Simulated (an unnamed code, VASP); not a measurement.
# Cross-check of CdIn2O4 between VASP and the unnamed code, part 2 of 2

One calculation is typed for both programs; each brings its own data sets. How far apart do they land? The cell is taken from a series of runs on this material, whose earlier steps may have relaxed, scaled, displaced or heated it; both programs get it as it stands.

VASP 6.6.1 and the unnamed code.

So far: The structure; the unnamed code: single point, PBE; VASP: single point, PBE.

**3. VASP: single point, PBE (continued)**

Level of this step: PBE; plane waves and PAW (Cd, In_d, O) (VASP).

Numbers of over 12 decimals in the logs are rounded to 6 here.

OUTCAR, selected parts (step 3):

```text
ion  position               nearest neighbor table
   1  0.000  0.000  0.000-   7 2.14   9 2.14  11 2.14  13 2.14   4 3.80   6 3.80   3 3.80   3 3.80
                             5 3.80   6 3.80   3 3.80   4 3.80   5 3.80   5 3.80   6 3.80   4 3.80
   2  0.250  0.250  0.250-  12 2.14  10 2.14   8 2.14  14 2.14   4 3.80   6 3.80   3 3.80   3 3.80
                             4 3.80   5 3.80   3 3.80   5 3.80   6 3.80   5 3.80   6 3.80   4 3.80
   3  0.625  0.625  0.625-   8 2.20   9 2.20  10 2.20  11 2.20  13 2.20  14 2.20   4 3.24   5 3.24
                             6 3.24   5 3.24   6 3.24   4 3.24   1 3.80   2 3.80   1 3.80   2 3.80
   4  0.125  0.625  0.625-   9 2.20  10 2.20  13 2.20  14 2.20   7 2.20  12 2.20   3 3.24   5 3.24
                             6 3.24   3 3.24   5 3.24   6 3.24   1 3.80   2 3.80   2 3.80   1 3.80
   5  0.625  0.625  0.125-   8 2.20  10 2.20  11 2.20  13 2.20  12 2.20   7 2.20   3 3.24   3 3.24
                             4 3.24   6 3.24   6 3.24   4 3.24   1 3.80   2 3.80   1 3.80   2 3.80
   6  0.625  0.125  0.625-   8 2.20   9 2.20  11 2.20  14 2.20  12 2.20   7 2.20   3 3.24   5 3.24
                             3 3.24   4 3.24   5 3.24   4 3.24   1 3.80   2 3.80   1 3.80   2 3.80
   7  0.865  0.865  0.865-   1 2.14   4 2.20   5 2.20   6 2.20
   8  0.845  0.385  0.385-   2 2.14   5 2.20   6 2.20   3 2.20
   9  0.865  0.865  0.405-   1 2.14   4 2.20   6 2.20   3 2.20
  10  0.385  0.845  0.385-   2 2.14   4 2.20   5 2.20   3 2.20
  11  0.405  0.865  0.865-   1 2.14   5 2.20   6 2.20   3 2.20
  12  0.385  0.385  0.385-   2 2.14   4 2.20   5 2.20   6 2.20
  13  0.865  0.405  0.865-   1 2.14   4 2.20   5 2.20   3 2.20
  14  0.385  0.385  0.845-   2 2.14   4 2.20   6 2.20   3 2.20

  LATTYP: Found a face centered cubic cell.
 ALAT       =     9.1660000000

 Subroutine GETGRP returns: Found 48 space group operations
 (whereof 24 operations were pure point group operations)

The static configuration has the point symmetry T_d .
 The point group associated with its full space group is O_h .

 Found      8 irreducible k-points:

   k-points           NKPTS =      8   k-points in BZ     NKDIM =      8   number of bands    NBANDS=     76

   dimension x,y,z NGX =    48 NGY =   48 NGZ =   48
   dimension x,y,z NGXF=    96 NGYF=   96 NGZF=   96

   ENCUT  =  520.0 eV  38.22 Ry    6.18 a.u.  12.05 12.05 12.05*2*pi/ulx,y,z

   NELECT =     124.0000    total number of electrons

 k-points in reciprocal lattice and weights: Automatic mesh
   0.00000000  0.00000000  0.00000000       0.016
   0.25000000  0.00000000  0.00000000       0.125
   0.50000000  0.00000000  0.00000000       0.062
   0.25000000  0.25000000  0.00000000       0.094
   0.50000000  0.25000000  0.00000000       0.375
  -0.25000000  0.25000000  0.00000000       0.188
   0.50000000  0.50000000  0.00000000       0.047
  -0.25000000  0.50000000  0.25000000       0.094

 average (electrostatic) potential at core
       1 -35.1979       2 -35.1979       3 -95.0592       4 -95.0592       5 -95.0592
       6 -95.0592       7 -69.8171       8 -69.8171       9 -69.8171      10 -69.8171
      11 -69.8171      12 -69.8171      13 -69.8171      14 -69.8171

 E-fermi :   4.3971

 k-point     1 :       0.0000    0.0000    0.0000
  band No.  band energies     occupation
    ...
     58       3.4822      1.99979
     59       3.4822      1.99979
     60       3.4822      1.99979
     61       3.5845      1.99941
     62       3.5845      1.99941
     63       4.7164      0.07888
     64       8.8690      0.00000
     65       9.1836      0.00000
     66       9.1836      0.00000
     67       9.1836      0.00000
    ...

 k-point     2 :       0.2500    0.0000    0.0000
  band No.  band energies     occupation
    ...
     58       3.3474      1.99994
     59       3.4271      1.99988
     60       3.4271      1.99988
     61       3.6068      1.99926
     62       3.6068      1.99926
     63       5.8915      0.00000
     64       8.8639      0.00000
     65       9.5031      0.00000
     66       9.5476      0.00000
     67       9.5476      0.00000
    ...

 k-point     3 :       0.5000    0.0000    0.0000
  band No.  band energies     occupation
    ...
     58       3.2147      1.99999
     59       3.3517      1.99994
     60       3.3517      1.99994
     61       3.6512      1.99885
     62       3.6512      1.99885
     63       7.4113      0.00000
     64       7.6875      0.00000
     65       9.9708      0.00000
     66       9.9766      0.00000
     67       9.9766      0.00000
    ...

  Total        8.2242914      8.2242914      8.2242914      0.0000000      0.0000000      0.0000000
  in kB       68.4430735     68.4430735     68.4430735      0.0000000      0.0000000      0.0000000
  external PRESSURE =      68.4430735 kB  Pullay stress =       0.0000000 kB

  energy-cutoff  :      520.00
  volume of cell :      192.52
      direct lattice vectors                 reciprocal lattice vectors
     0.000000000  4.583000000  4.583000000    -0.109098844  0.109098844  0.109098844
     4.583000000  0.000000000  4.583000000     0.109098844 -0.109098844  0.109098844
     4.583000000  4.583000000  0.000000000     0.109098844  0.109098844 -0.109098844

 POSITION                                       TOTAL-FORCE (eV/Angst)
 -----------------------------------------------------------------------------------
      0.00000      0.00000      0.00000         0.000000      0.000000      0.000000
      2.29150      2.29150      2.29150         0.000000      0.000000      0.000000
      5.72875      5.72875      5.72875         0.000000      0.000000      0.000000
      5.72875      3.43725      3.43725         0.000000      0.000000      0.000000
      3.43725      3.43725      5.72875         0.000000      0.000000      0.000000
      3.43725      5.72875      3.43725         0.000000      0.000000      0.000000
      7.92859      7.92859      7.92859        -0.508843     -0.508843     -0.508843
      3.52891      5.63709      5.63709         0.508843     -0.508843     -0.508843
      5.82041      5.82041      7.92859         0.508843      0.508843     -0.508843
      5.63709      3.52891      5.63709        -0.508843      0.508843     -0.508843
      7.92859      5.82041      5.82041        -0.508843      0.508843      0.508843
      3.52891      3.52891      3.52891         0.508843      0.508843      0.508843
      5.82041      7.92859      5.82041         0.508843     -0.508843      0.508843
      5.63709      5.63709      3.52891        -0.508843     -0.508843      0.508843
 -----------------------------------------------------------------------------------
    total drift:                                0.000000     -0.000000      0.000000

  FREE ENERGIE OF THE ION-ELECTRON SYSTEM (eV)
  ---------------------------------------------------
  free  energy   TOTEN  =       -71.2996947097 eV

  energy  without entropy=      -71.2980409066  energy(sigma->0) =      -71.29886781

 total charge
# of ion       s       p       d       tot
------------------------------------------
    1        0.350   0.321   9.646  10.317
    2        0.350   0.321   9.646  10.317
    3        0.653   0.640  10.061  11.355
    4        0.653   0.640  10.061  11.355
    5        0.653   0.640  10.061  11.355
    6        0.653   0.640  10.061  11.355
    7        1.564   3.428   0.000   4.992
    8        1.564   3.428   0.000   4.992
    9        1.564   3.428   0.000   4.992
   10        1.564   3.428   0.000   4.992
   11        1.564   3.428   0.000   4.992
   12        1.564   3.428   0.000   4.992
   13        1.564   3.428   0.000   4.992
   14        1.564   3.428   0.000   4.992
--------------------------------------------------
tot         15.823  30.627  59.536 105.986

[... 3 further parts left out ...]
```

The run ends at a pressure of 6.84 GPa, with forces up to 0.88 eV/Å.

**4. Differences**

Known differences besides the potentials themselves: the data sets hold 172 valence electrons in the unnamed code (on PAW files that the input asks for by source) and 124 in VASP; the cutoff is 930 eV in the unnamed code and 520 eV in VASP. Total energies have different zeros and are not compared.

Both answers:

```tsv
quantity	unnamed code	VASP	difference
gap on the k mesh (eV)	1.078	1.065	+0.013
```

Forces on 7 of the 14 atoms, those with the largest forces and the largest differences (eV/Å; atoms numbered as in POSCAR):

```tsv
atom	unnamed code x, y, z	VASP x, y, z
O7	-0.474, -0.474, -0.474	-0.509, -0.509, -0.509
O8	0.474, -0.474, -0.474	0.509, -0.509, -0.509
O10	-0.474, 0.474, -0.474	-0.509, 0.509, -0.509
O11	-0.474, 0.474, 0.474	-0.509, 0.509, 0.509
O12	0.474, 0.474, 0.474	0.509, 0.509, 0.509
O13	0.474, -0.474, 0.474	0.509, -0.509, 0.509
O14	-0.474, -0.474, 0.474	-0.509, -0.509, 0.509
```

The forces differ by 26 meV/Å r.m.s., which is 6.8 % of the r.m.s. force of 0.385 eV/Å (both taken over all components). A gap on the mesh is an upper bound, since the band edges may lie between its points.

**5. Further runs**

Further runs change the set-up of one program: the unnamed code's method, potentials or start, or VASP's data sets, cutoff or form of LDA. The table gives the unnamed code less VASP for each quantity, since a change that brings one quantity closer may part another.

```tsv
run	r.m.s. force difference (meV/Å)	gap on the k mesh (eV)
as above	26	0.013
VASP with the data sets Cd_sv_GW, In_sv_GW and O	4.7	0.0090
```

**6. Outcome**

* r.m.s. force difference (single point, PBE): 6.8 % of the r.m.s. force

The r.m.s. force difference is 6.8 % of the r.m.s. force (single point, PBE), beyond the 3 % picked in this series as the mark of a large difference. The data sets hold unlike numbers of valence electrons (172 in the unnamed code and 124 in VASP), so part of the differences may come from the potentials. Single point, PBE, VASP with the data sets Cd_sv_GW, In_sv_GW and O: r.m.s. force difference goes from 26 to 4.7 meV/Å; the difference in gap on the k mesh goes from 0.013 to 0.0090 eV. How closely two codes agree says nothing of how well the functional describes the real material.

[Lines on the potential files, build, host, timing and source positions are cut from VASP's logs without a mark.]

[Logs are printed without paths, hosts, clocks, repeated set-up lines and the standing remarks that a program may print on its own settings, such as how far it seeks lower states.]

[Hosts, paths, dates, database ids (printed as entryN), source tags and the programs' standing remarks are cut or masked in the printed files.]

[VASP runs that did not converge can be left out without a line of their own.]
